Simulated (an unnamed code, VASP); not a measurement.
# PrBi in two plane-wave programs, part 2 of 2

One calculation is typed for both programs; each brings its own data sets and cutoff. How far apart do they land?

VASP 6.6.1 and the unnamed code.

So far: The structure; VASP: relaxation of cell and atoms, PBEsol.

The database entry behind the starting cell differs from later determinations by our own check (0.1 to 0.3 % short, probably kX units), so it need not match the best structure at ambient conditions.

In doubt: a part-filled 4f shell, where there is one, can sit in one of many states, so energies may not be the lowest and differences between runs may mislead; derivatives with an open 4f shell can jump between states, which bears on forces and vibrations.

## (3) the unnamed code: relaxation of cell and atoms, PBEsol

Level of this step: the unnamed code beside VASP: Kohn-Sham DFT, plane waves, PBEsol (unnamed code).

The unnamed code runs on its default PAW (the set named soft_2) files.

The same cell, functional, mesh and smearing now go to the unnamed code, which takes its cutoff from its data sets.

Input file input.yaml:

```yaml
crystal:
  lattice:
    - [0.0, 3.224, 3.224]
    - [3.224, 0.0, 3.224]
    - [3.224, 3.224, 0.0]
  atoms:
    - { symbol: Bi, position: [0.5, 0.5, 0.5] }
    - { symbol: Pr, position: [0.0, 0.0, 0.0], spin: 2.0 }
hamiltonian:
  xc: pbesol
  pseudopotentials: { kind: paw }
magnetization:
  spin_polarized: true
kpoints:
  mp_grid: { grid: [12, 12, 12] }
scf:
  occupations: { method: methfessel_paxton, width: 0.15 }
relax:
  f_tol: 0.01
  max_steps: 60
  cell: { stress_tol: 0.05 }
output:
  forces: true
  stress: true
  write_density: true
  write_potential: true
  elf: true
  volumetric_format: npy
```

Launch:

```
$ dft run input.yaml --threads 4 --pin off --max-ram 9216MiB --backend cpu --events-out ev --progress --plain --runs-dir out
```

Numbers of over 12 decimals in the logs are rounded to 6 here.

What it wrote:

```text
Warning: where an SCF of this run starts from atoms to list the orders of its open shells, Pr (site 1, from 0) starts with 2.02 μB on its 4f shell, in the place of the 2.00 μB that the deck gives it: an open f shell starts with all that it can hold by Hund's first rule. To start from spheres of the given moment, type scf.initial_density.shell_occupations: []
band count auto-derived: 23 (N_el = 28.0; filled up to band 14; 19 by the electrons, moments and atoms)
Engine: dft, aarch64-unknown-linux-gnu
Pseudopotentials: kind: paw
Pseudopotential: Bi, paw, valence charge 15, recommended cutoff 420 eV (normal), Bi.paw
Pseudopotential: Pr, paw, valence charge 13, recommended cutoff 420 eV (normal), Pr.paw
Functional definition: PBEsol
  exchange = pbesol_x
  correlation = pbesol_c
Crystal: 2 atoms, lattice volume = 67.022 Å³
Basis set: ecut = 420 eV, 1363 PW (Γ), exchange–correlation on 64×64×64 points (8 copies of the dense FFT grid, shifted against one another)
Bands: 23, of which v1, the nominal top of the filled ones, is band 14 counted from 1 (13 counted from 0)
Symmetry: 48 space group operations
Space group: Fm-3m (ITA 225), of the structure as read, at distance tolerance 4.1e-5 Å
Magnetic group: BNS 225.116 (UNI 1618), of the structure as read, at distance tolerance 4.1e-5 Å
k-points: 72 of 1728
Non-local potential: Bi, projectors of the file, l = 0: 2, l = 1: 2, l = 2: 2, l = 3: 2
Non-local potential: Pr, projectors of the file, l = 0: 3, l = 1: 2, l = 2: 2, l = 3: 3
PAW form: soft (Blöchl's): semilocal exchange-correlation on the pseudo side does not see the compensation charge
PAW frozen core: Bi, regenerated for the run's functional, and the local potential with it (the file was generated under x = pbe(κ = 0.804, μ = 0.219515), c = pbe(β = 0.066725))
PAW frozen core: Pr, regenerated for the run's functional, and the local potential with it (the file was generated under x = pbe(κ = 0.804, μ = 0.219515), c = pbe(β = 0.066725))
PAW one-centre angular grid: Bi, 590 points (default); XC on 64 Gauss nodes
PAW one-centre angular grid: Pr, 590 points (default); XC on 64 Gauss nodes
Initial density: superposition of atomic densities (chi_scale 0.1, normalization cell, long waves kept (reshape's long-wave potential 0.00 eV rms))
Starting moments: Σ|m| = 2 μB on 1 of 2 sites
Initial wavefunctions: pseudopotential atomic-orbital guess
Functional: x = pbesol(κ = 0.804, μ = 0.123457), c = pbesol(β = 0.046)
SCF iter   1: F=—  HF=-19085.197918 eV  |F-HF|=—  |Δ(HF+E_count)|=         —  Δρ=3.74e-2 (↑3.74e-2 ↓3.08e-2)  dr2=2.32e0  dr2_m=4.68e-1  M=2.075 μB ∫|m|=2.193 μB  β_m=0.30  ethr=3.10e-3  ⟨swp⟩=5.2  Hψ=13281  notcnv=0
Mixer restart at iter 1: flushing history
preconditioner: auto → Kerker (q_TF=auto, 2.359 Å⁻¹)  [metal: Δε(μ)=0.000 eV  Ē_g=14.828 eV  σ=0.150 eV  W_gap=0.00  n_scr=14 (ndim 8)  ℏωp=23.1 eV  f_vac=0.000  D(μ)=18.29/eV (n_scr^D=410)]
spin=Collinear: Kerker preconditioning applied to the charge; magnetization (m = ρ↑ − ρ↓) channel mixes plain (no charge-response kernel on spin).
SCF iter   2: F=—  HF=-19085.127813 eV  |F-HF|=—  |Δ(HF+E_count)|=   7.01e-2  Δρ=2.53e-2 (↑2.53e-2 ↓2.11e-2)  dr2=1.07e0  dr2_m=2.15e-1  M=2.046 μB ∫|m|=2.186 μB  β_m=0.58  ethr=3.10e-3  ⟨swp⟩=2.6  Hψ=6602  notcnv=0  defer=195
SCF iter   3: F=—  HF=-19085.132430 eV  |F-HF|=—  |Δ(HF+E_count)|=   4.62e-3  Δρ=7.91e-3 (↑7.91e-3 ↓3.23e-3)  dr2=5.58e-2  dr2_m=9.33e-3  M=2.022 μB ∫|m|=2.205 μB  β_m=0.79  ethr=3.10e-3  ⟨swp⟩=2.9  Hψ=7055  notcnv=0  defer=200
SCF iter   4: F=—  HF=-19085.170280 eV  |F-HF|=—  |Δ(HF+E_count)|=   3.79e-2  Δρ=3.58e-3 (↑3.58e-3 ↓1.16e-3)  dr2=5.25e-3  dr2_m=1.91e-3  M=2.021 μB ∫|m|=2.208 μB  β_m=0.89  ethr=1.99e-4  ⟨swp⟩=2.0  Hψ=7130  notcnv=0  defer=195
SCF iter   5: F=—  HF=-19085.175209 eV  |F-HF|=—  |Δ(HF+E_count)|=   4.93e-3  Δρ=5.84e-4 (↑5.84e-4 ↓3.77e-4)  dr2=7.91e-4  dr2_m=2.96e-5  M=2.026 μB ∫|m|=2.204 μB  β_m=0.85  ethr=1.88e-5  ⟨swp⟩=2.0  Hψ=5723  notcnv=0  defer=195
SCF iter   6: F=—  HF=-19086.028729 eV  |F-HF|=—  |Δ(HF+E_count)|=         —  Δρ=2.73e-2 (↑2.73e-2 ↓4.35e-4)  dr2=6.20e-2  dr2_m=1.16e-1  M=2.022 μB ∫|m|=2.201 μB  β_m=1.00  ethr=2.83e-6  ⟨swp⟩=3.0  Hψ=4651  notcnv=0  defer=195
Mixer restart at iter 6: flushing history
SCF iter   7: F=—  HF=-19085.166229 eV  |F-HF|=—  |Δ(HF+E_count)|=   8.62e-1  Δρ=2.17e-3 (↑2.17e-3 ↓6.23e-4)  dr2=1.96e-3  dr2_m=6.12e-4  M=2.025 μB ∫|m|=2.216 μB  β_m=0.85  ethr=1.79e-4  ⟨swp⟩=2.0  Hψ=6430  notcnv=0  defer=196
SCF iter   8: F=—  HF=-19085.166282 eV  |F-HF|=—  |Δ(HF+E_count)|=   5.32e-5  Δρ=6.92e-4 (↑6.92e-4 ↓2.39e-4)  dr2=3.36e-4  dr2_m=5.55e-5  M=2.021 μB ∫|m|=2.211 μB  β_m=0.75  ethr=6.98e-6  ⟨swp⟩=2.0  Hψ=6512  notcnv=0  defer=196
SCF iter   9: F=—  HF=-19085.166213 eV  |F-HF|=—  |Δ(HF+E_count)|=         —  Δρ=2.13e-4 (↑2.13e-4 ↓1.14e-4)  dr2=2.17e-5  dr2_m=2.03e-6  M=2.022 μB ∫|m|=2.213 μB  ethr=1.20e-6  ⟨swp⟩=2.0  Hψ=6495  notcnv=0  defer=194
Mixer restart at iter 9: flushing history
SCF iter  10: F=—  HF=-19085.177709 eV  |F-HF|=—  |Δ(HF+E_count)|=         —  Δρ=2.82e-4 (↑2.82e-4 ↓1.95e-4)  dr2=2.09e-4  dr2_m=5.89e-6  M=2.025 μB ∫|m|=2.202 μB  β_m=0.75  ethr=2.83e-6  ⟨swp⟩=5.0  Hψ=9782  notcnv=0  defer=166
[...]
Mixer restart at iter 13: flushing history
iteration 13: the input's own smearing fills from here on; a Gaussian of 0.15 eV has filled iterations ahead of it
SCF iter  14: F=—  HF=-19085.128134 eV  |F-HF|=—  |Δ(HF+E_count)|=   1.40e-4  S|Δr|=    0.00e0  Δρ=5.83e-4 (↑5.83e-4 ↓5.74e-5)  dr2=2.89e-4  dr2_m=4.41e-5  M=2.025 μB ∫|m|=2.211 μB  β_m=0.72  ethr=3.86e-8  ⟨swp⟩=2.0  Hψ=5392  notcnv=0  defer=166
SCF iter  15: F=—  HF=-19085.128150 eV  |F-HF|=—  |Δ(HF+E_count)|=   1.57e-5  S|Δr|=    0.00e0  Δρ=6.31e-4 (↑6.31e-4 ↓5.03e-5)  dr2=3.33e-4  dr2_m=5.41e-5  M=2.021 μB ∫|m|=2.204 μB  β_m=0.54  ethr=3.86e-8  ⟨swp⟩=2.8  Hψ=6190  notcnv=0  defer=166
SCF iter  16: F=—  HF=-19085.128108 eV  |F-HF|=—  |Δ(HF+E_count)|=   4.20e-5  S|Δr|=    0.00e0  Δρ=2.87e-5 (↑2.87e-5 ↓8.57e-6)  dr2=7.25e-7  dr2_m=1.55e-7  M=2.024 μB ∫|m|=2.208 μB  β_m=0.77  ethr=3.86e-8  ⟨swp⟩=2.0  Hψ=5397  notcnv=0  defer=166
SCF iter  17: F=-19085.128108 eV  HF=-19085.128108 eV  |F-HF|=2.46e-8  |Δ(HF+E_count)|=   2.70e-7  S|Δr|=    0.00e0  Δρ=5.50e-6 (↑5.50e-6 ↓1.68e-6)  dr2=4.24e-8  dr2_m=3.25e-9  M=2.024 μB ∫|m|=2.209 μB  ethr=3.57e-10  ⟨swp⟩=7.0  Hψ=20078  notcnv=0
SCF 1 converged in 17 iterations: F = -19085.128108 eV  dr2 = 4.24e-8
  greatest PAW one-centre occupation: 0.989 electrons in one spin orbital (limit 2), on the Pr atom at site 1 (counted from 0), in its partial waves of l = 0
relax step   1: F+E_penalty+E_count = -19085.12810835 eV  Δ(F+E_penalty+E_count) = +0.000e0 eV  max|allowed force component| = 3.057e-29 eV/Å  Δτ_max = 0.0000 Å  P = -0.520 GPa  Ω = 67.022 Å³  (17 SCF iters, dr2 threshold 1.00e-7 eV, accepted)
[...]
relax step   2: F+E_penalty+E_count = -19085.12937454 eV  Δ(F+E_penalty+E_count) = -1.266e-3 eV  max|allowed force component| = 2.327e-29 eV/Å  Δτ_max = 0.0000 Å  P = +0.219 GPa  Ω = 65.987 Å³  energy of the carried Pulay correction = +2.605e-4 eV  (6 SCF iters, dr2 threshold 2.00e-7 eV, accepted)
[...]
relax step   3: F+E_penalty+E_count = -19085.12949999 eV  Δ(F+E_penalty+E_count) = -1.255e-4 eV  max|allowed force component| = 7.810e-29 eV/Å  Δτ_max = 0.0000 Å  P = -0.005 GPa  Ω = 66.290 Å³  energy of the carried Pulay correction = +1.837e-4 eV  (5 SCF iters, dr2 threshold 1.20e-7 eV, accepted)
[...]
relax step   4: F+E_penalty+E_count = -19085.12931307 eV  Δ(F+E_penalty+E_count) = +1.869e-4 eV  max|allowed force component| = 2.850e-28 eV/Å  Δτ_max = 0.0000 Å  P = -0.006 GPa  Ω = 66.290 Å³  stress off target by 5.57e-3 GPa  SCF on the basis re-selected at this cell (its energy is not comparable with the rows above)  (8 SCF iters)
basis re-selected at this cell: Δ(F+E_penalty+E_count) = +1.869e-4 eV, ΔP = -0.001 GPa vs the last step (what re-selecting the basis moved, of the pressure what is left beyond the Pulay correction that the steps carried, after the strain that the cell walked since its last selection, with what the two solves' SCF thresholds leave and, on support functions, any second-order correction that the steps lacked; it is no m [...]
SCF converged after 8 iterations
Stability not checked: this state was not tested for a lower state beside it, because cold or Methfessel-Paxton smearing, or corrected tetrahedra, fill the levels in a way that the test cannot read (fill_not_monotonic; see scf.lower_state_search)
Magnetization: 2.0202 μB (15.0101 up, 12.9899 down)
Absolute magnetization: 2.2032 μB (∫|ρ↑−ρ↓|, with the PAW one-centre terms)
Spin contamination: 0.0404 ħ² per cell (⟨S²⟩ above its minimum at these occupations)
Per-site moments (μB) at R_I (Å): [(-0.072229, 1.325044), (2.046664, 1.325044)]
Free energy (F): -19085.129313 eV
Harris-Foulkes:  -19085.129313 eV  (|F-HF|=0.00e0)
Internal energy: -19085.108859 eV  (E = F + TS)
E sigma→0 (E₀):  -19085.124200 eV
Entropy (-TS):   -0.020454 eV (-10.227 meV/atom)
Fermi energy:    10.968113 eV
Step filling:    the computed levels leave a gap of 0.0010 eV = 0.0 smearing widths at the electron count; against every level under it full and every level over it empty, smearing changes F+E_penalty+E_count by -2.196 meV and its σ→0 estimate by +2.917 meV
--- Per-component energies (eV) ---
  E_band       = -114.920322
  E_kinetic    = 646.894202
  E_local      = -2137.942841  (includes V_loc(G=0)·N_el)
  E_nonlocal   = 626.455024
  E_hartree    = 714.711322
  E_xc         = -371.176541
  E_vxc        = -387.735216  (∫ρ·V_xc dr)
  E_paw        = -16063.692820  (= ΣΔE_a)
  E_vpaw       = -292.013694  (= ΣTr[D̂ρ^β])
  E_aug_tail   = -0.000476  (compensation charges beyond the density's cutoff)
  E_ewald      = -2500.741967
  E_core_change = 0.385238  (= ΣΔE_core)
  E_smearing   = -0.020454  (= −TS)
  E_closure    = 0.000000  (closes the sum)
  Σ components = -19085.129313   (vs F -19085.129313, Δ=0.00e0)
--- Forces (eV/Å), atoms counted from 1 ---
  atom   1  Bi    -0.00000000     0.00000000     0.00000000
  atom   2  Pr    -0.00000000     0.00000000     0.00000000
  max |Σ_I F_I| component: 5.74e-28 eV/Å
--- Stress (GPa, compression-positive) ---
       -0.005566      -0.000000      -0.000000
       -0.000000      -0.005566      -0.000000
       -0.000000      -0.000000      -0.005566
  P = ⅓ Tr σ = -0.0056 GPa (-0.056 kbar)
--- Band table (eV; the first three rows and the last of 144) ---
  k-point 0 ↑: bands = [... 10 lower, 10.6746, 10.6746, 10.6746, 10.9752, 10.9752, 10.9752, 11.4077, 12.2526, ... 5 higher]
  k-point 1 ↑: bands = [... 10 lower, 10.4468, 10.5978, 10.5978, 10.9637, 10.9637, 10.9756, 11.3949, 11.9062, ... 5 higher]
  k-point 2 ↑: bands = [... 10 lower, 9.7514, 10.3542, 10.3542, 10.9371, 10.9371, 10.9768, 11.3450, 11.6049, ... 5 higher]
  k-point 71 ↓: bands = [... 10 lower, 9.1977, 9.4674, 9.4674, 12.1929, 12.1929, 12.3341, 12.4011, 12.6284, ... 5 higher]
--- Relaxed structure (3 steps of the walk, 3 accepted, 1 SCFs on fresh bases) ---
  F+E_penalty+E_count = -19085.12931307 eV   max|allowed force component| = 2.850e-28 eV/Å   (the final SCF, on the basis selected at the relaxed cell)
  cell:  # Å, volume = 66.2902 Å³
    - [0, 3.212229, 3.212229]
    - [3.212229, 0, 3.212229]
    - [3.212229, 3.212229, 0]
  atoms:
    - { symbol: Bi, position: [0.500000, 0.500000, 0.500000] }
    - { symbol: Pr, position: [0, 0, 0] }
```

Wall time 16 s (4 threads of Arm Neoverse V1, shared host); peak memory 0.5 GiB; 59 s of CPU time.

## (4) Side by side

Known differences besides the potentials themselves: both relaxations stop at a tolerance, which leaves soft axes loose, and VASP keeps its plane-wave basis; the cutoff is 420 eV in the unnamed code and 450 eV in VASP; the unnamed code makes its cores anew for this functional, VASP keeps those of its PBE data sets; VASP leaves aspherical gradient terms in its spheres out (LASPH is not set), the unnamed code keeps them; the unnamed code adds a Pulay correction to the stress that steers its cell, VASP none; site moments are counted in spheres of each program's own size. Total energies have different zeros and are not compared.

The two programs side by side:

| quantity | unnamed code | VASP | difference |
| --- | --- | --- | --- |
| volume (Å³) | 66.29 | 66.03 | +0.40 % |
| edge a after relaxation, in the typed setting (Å) | 4.543 | 4.537 | +0.13 % |
| total moment (μB) | 2.02 | 2.01 | +0.01 |
| moment on Pr2 (μB) | 2.05 | 1.94 | +0.11 |
| moment on Bi1 (μB) | -0.07 | -0.07 | 0.00 |

The walks stopped with -0.01 GPa left in the unnamed code and -0.01 GPa in VASP; each walk ends within a tolerance, so the volume difference is uncertain by about these residues over the bulk modulus, most in soft cells.

## (5) What came out

```yaml
difference_in_volume_relaxation_of_cell_and_atoms_pbesol: 0.40 %
```

In words: The difference in volume is 0.40 % (relaxation of cell and atoms, PBEsol), within the 1.2 % picked in this series as the mark of a large difference, as far as the stopping tolerances let one tell. Such differences can come from data sets, numerical settings and the points named under the comparisons, not from the functional's error against experiment.

[Lines on the potential files, build, host, timing and source positions are cut from VASP's logs without a mark.]

[Logs are printed without paths, hosts, clocks, repeated set-up lines and the standing remarks that a program may print on its own settings, such as how far it seeks lower states.]

[Hosts, paths, dates, database ids (printed as entryN), source tags and the programs' standing remarks are cut or masked in the printed files.]
